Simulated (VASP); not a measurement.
# BaNbNO2 (P4/mmm) in VASP: vibrations by perturbation theory with PBEsol

Aim: the vibrations by perturbation theory of BaNbNO2 with PBEsol.

Everything below comes from runs of VASP 6.6.1. Logs are shortened: lines on timing, memory, paths and dates and some standing lists are left out, and cuts for length are marked.

**1. The cell of the first run**

The structure is tetragonal, space group P4/mmm (No. 123). The conventional cell has a = 4.169 Å, b = 4.169 Å, c = 4.151 Å, α = 90.00°, β = 90.00°, γ = 90.00°. Ba (site symmetry 4/mmm) has 8 O at 2.94 Å and 4 N at 2.95 Å and 8 Nb at 3.61 Å within 3.9 Å. Nb (site symmetry 4/mmm) has 2 N at 2.08 Å and 4 O at 2.08 Å within 2.7 Å. N (site symmetry 4/mmm) has 2 Nb at 2.08 Å within 2.7 Å. Within 2.8 Å of O (site symmetry mmm) lie 2 Nb at 2.08 Å.

**2. Vibrations by perturbation theory, PBEsol**

Contents of INCAR:

```
ALGO = Normal
EDIFF = 1E-8
ENCUT = 520
GGA = PS
IBRION = 8
ISIF = 2
ISMEAR = -1
LASPH = T
LCHARG = F
LREAL = F
LWAVE = F
NBANDS = 28
NELM = 60
NSW = 1
PREC = Accurate
SIGMA = 0.1
```

Contents of KPOINTS:

```
k-points
0
Gamma
  4 4 4
```

Contents of POSCAR:

```
BaNbNO2
1.0
    4.1690040000      0.0000000000      0.0000000000
    0.0000000000      4.1690040000      0.0000000000
    0.0000000000      0.0000000000      4.1512080000
Ba Nb N O
1 1 1 2
Direct
    0.0000000000      0.0000000000      0.0000000000
    0.5000000000      0.5000000000      0.5000000000
    0.5000000000      0.5000000000      0.0000000000
    0.0000000000      0.5000000000      0.5000000000
    0.5000000000      0.0000000000      0.5000000000
```

Potentials or basis: VASP PAW PBE potentials, release 64 (Ba_sv, Nb_sv, N, O).

Started as:

```bash
> cat potpaw_PBE.64/Ba_sv/POTCAR potpaw_PBE.64/Nb_sv/POTCAR potpaw_PBE.64/N/POTCAR potpaw_PBE.64/O/POTCAR > POTCAR
> mpirun -np 1 vasp_std > vasp.out
```

OUTCAR:

```text
EDIFF = 1E-8
   ENCUT = 520
   GGA = PS
   IBRION = 8
   ISIF = 2
   ISMEAR = -1
   LASPH = T
   LREAL = F
   NELM = 60
   NSW = 1
   PREC = Accurate

 ion  position               nearest neighbor table
   1  0.000  0.000  0.000-   4 2.94   5 2.94   4 2.94   5 2.94   4 2.94   4 2.94   5 2.94   5 2.94
                             3 2.95   3 2.95   3 2.95   3 2.95   2 3.61   2 3.61   2 3.61   2 3.61
   2  0.500  0.500  0.500-   3 2.08   3 2.08   5 2.08   4 2.08   5 2.08   4 2.08   1 3.61   1 3.61
                             1 3.61   1 3.61   1 3.61   1 3.61   1 3.61   1 3.61
   3  0.500  0.500  0.000-   2 2.08   2 2.08   1 2.95   1 2.95   1 2.95   1 2.95
   4  0.000  0.500  0.500-   2 2.08   2 2.08   1 2.94   1 2.94   1 2.94   1 2.94
   5  0.500  0.000  0.500-   2 2.08   2 2.08   1 2.94   1 2.94   1 2.94   1 2.94

  LATTYP: Found a simple tetragonal cell.
 ALAT       =     4.1690040000
 C/A-ratio  =     0.9957313545

  Lattice vectors:

 A1 = (   4.1690040000,   0.0000000000,   0.0000000000)
 A2 = (   0.0000000000,   4.1690040000,   0.0000000000)
 A3 = (   0.0000000000,   0.0000000000,   4.1512080000)

Analysis of symmetry for initial positions (statically):
=====================================================================
 Subroutine PRICEL returns:
 Original cell was already a primitive cell.

 Routine SETGRP: Setting up the symmetry group for a
 simple tetragonal supercell.

 Subroutine GETGRP returns: Found 16 space group operations
 (whereof 16 operations were pure point group operations)
 out of a pool of 16 trial point group operations.

The static configuration has the point symmetry D_4h.

[... 775 lines left out ...]
  ---------------------------------------------------
  free energy    TOTEN  =        -0.36868498 eV

  energy without entropy =       -0.36868495

------------------------ aborting loop because EDIFF is reached ----------------------------------------

 INTERNAL STRAIN TENSOR  FOR ION    4  DIRECTION 3   (eV/Angst):
 -----------------------------------------------------------------------------
    -0.03797  0.00000  0.00000
     0.00000  0.00681  0.00000
     0.00000  0.00000  0.01881

 INTERNAL STRAIN TENSOR FOR ION    5 for displacements in x,y,z  (eV/Angst):
          X           Y           Z          XY          YZ          ZX
  --------------------------------------------------------------------------------
  x     0.00000     0.00000     0.00000     0.00000     0.00000     0.00000
  y     0.00000     0.00000     0.00000     0.00000     0.00000     0.00000
  z     0.00000     0.00000     0.00000     0.00000     0.00000     0.00000

 SECOND DERIVATIVES (NOT SYMMETRIZED)
 ------------------------------------
               1X          1Y          1Z          2X          2Y          2Z          3X          3Y          3Z          4X          4Y          4Z          5X          5Y          5Z
  1X    -4.232875    0.000000    0.000000    4.159073    0.000000    0.000000   -0.477099    0.000000    0.000000    0.936298    0.000000    0.000000   -0.385397    0.000000    0.000000
  1Y     0.000000   -4.232875    0.000000    0.000000    4.159073    0.000000    0.000000   -0.477099    0.000000    0.000000   -0.385397    0.000000    0.000000    0.936298    0.000000
  1Z    -0.000000    0.000000   -4.450027   -0.000000    0.000000    2.645993    0.000000    0.000000    1.292809    0.000000    0.000000    0.255612   -0.000000    0.000000    0.255612
  2X     4.148982    0.000000    0.000000   14.218107    0.000000    0.000000  -11.502421    0.000000    0.000000   -8.393230    0.000000    0.000000    1.528561    0.000000    0.000000
  2Y     0.000000    4.148982    0.000000    0.000000   14.218107    0.000000    0.000000  -11.502421    0.000000    0.000000    1.528561    0.000000    0.000000   -8.393230    0.000000
  2Z     0.000000   -0.000000    2.662826    0.000000    0.000000   20.480691    0.000000    0.000000  -19.376698   -0.000000    0.000000   -1.883409   -0.000000    0.000000   -1.883409
  3X    -0.479843    0.000000    0.000000  -11.515233    0.000000    0.000000    5.173420    0.000000    0.000000    8.059082    0.000000    0.000000   -1.237426    0.000000    0.000000
  3Y     0.000000   -0.479843    0.000000    0.000000  -11.515233    0.000000    0.000000    5.173420    0.000000    0.000000   -1.237426    0.000000    0.000000    8.059082    0.000000
  3Z     0.000000    0.000000    1.290555    0.000000   -0.000000  -19.401304    0.000000   -0.000000    5.720884    0.000000   -0.000000    6.194932    0.000000   -0.000000    6.194932
  4X     0.931904    0.000000    0.000000   -8.453510    0.000000    0.000000    8.064902    0.000000    0.000000   -4.253184    0.000000    0.000000    3.709887    0.000000    0.000000
  4Y     0.000000   -0.386807    0.000000    0.000000    1.531378    0.000000    0.000000   -1.240753    0.000000    0.000000   -3.610669    0.000000    0.000000    3.706851    0.000000
  4Z     0.000000    0.000000    0.255424    0.000000    0.000000   -1.909745    0.000000    0.000000    6.198293    0.000000    0.000000   -4.118152    0.000000    0.000000   -0.425820
  5X    -0.386807    0.000000    0.000000    1.531378    0.000000    0.000000   -1.240753    0.000000    0.000000    3.706851    0.000000    0.000000   -3.610669    0.000000    0.000000
  5Y     0.000000    0.931904    0.000000    0.000000   -8.453510    0.000000    0.000000    8.064902    0.000000    0.000000    3.709887    0.000000    0.000000   -4.253184    0.000000
  5Z     0.000000    0.000000    0.255424    0.000000    0.000000   -1.909745    0.000000    0.000000    6.198293    0.000000    0.000000   -0.425820    0.000000    0.000000   -4.118152

 Eigenvectors and eigenvalues of the dynamical matrix
 ----------------------------------------------------

   1 f  =   13.105422 THz    82.343797 2PiTHz  437.149836 cm-1    54.199648 meV
             X         Y         Z           dx          dy          dz
      0.000000  0.000000  0.000000     0.030890    0.024477   -0.000000
      2.084502  2.084502  2.075604    -0.055497   -0.043976   -0.000000
      2.084502  2.084502  0.000000     0.320515    0.253973   -0.000000
      0.000000  2.084502  2.075604    -0.615022    0.284907    0.000000
      2.084502  0.000000  2.075604     0.359553   -0.487338    0.000000
[... 105 lines left out ...]
  15 f/i=   16.049166 THz   100.839886 2PiTHz  535.342565 cm-1    66.373989 meV
             X         Y         Z           dx          dy          dz
      0.000000  0.000000  0.000000    -0.000000    0.000000    0.012052
      2.084502  2.084502  2.075604    -0.000000    0.000000   -0.525855
      2.084502  2.084502  0.000000     0.000000   -0.000000    0.768738
      0.000000  2.084502  2.075604     0.000000   -0.000000    0.257268
      2.084502  0.000000  2.075604    -0.000000   -0.000000    0.257268

--------------------------------------------------------------------------------------------------------

 ELASTIC MODULI CONTR FROM IONIC RELAXATION (kBar)
 Direction    XX          YY          ZZ          XY          YZ          ZX
 --------------------------------------------------------------------------------
 XX           0.0000      0.0000      0.0000      0.0000      0.0000      0.0000
 YY           0.0000      0.0000      0.0000      0.0000      0.0000      0.0000
 ZZ           0.0000      0.0000      0.0000      0.0000      0.0000      0.0000
 XY           0.0000      0.0000      0.0000      0.0000      0.0000      0.0000
 YZ           0.0000      0.0000      0.0000      0.0000      0.0000      0.0000
 ZX           0.0000      0.0000      0.0000      0.0000      0.0000      0.0000
 --------------------------------------------------------------------------------
```

Run time: 28 min. Hardware: 1 thread of Intel Xeon 8259CL, shared host; peak memory 0.37 GiB.

Results:

* Highest phonon frequency at Γ, LO-TO splitting left out: 437 cm⁻¹
* Most unstable mode: 535i cm⁻¹

Phonon frequencies in cm⁻¹ (negative: imaginary):
| q point | frequencies |
| --- | --- |
| (0.000, 0.000, 0.000) | -535 -490 -490 0 0 0 125 125 132 182 182 251 429 437 437 |

Caveat: the k points lie up to 0.38 Å⁻¹ apart; the cell stands under pressure or tension, which shifts response properties; some modes are imaginary; spin-orbit coupling is left out, which moves the levels of the heavy elements.
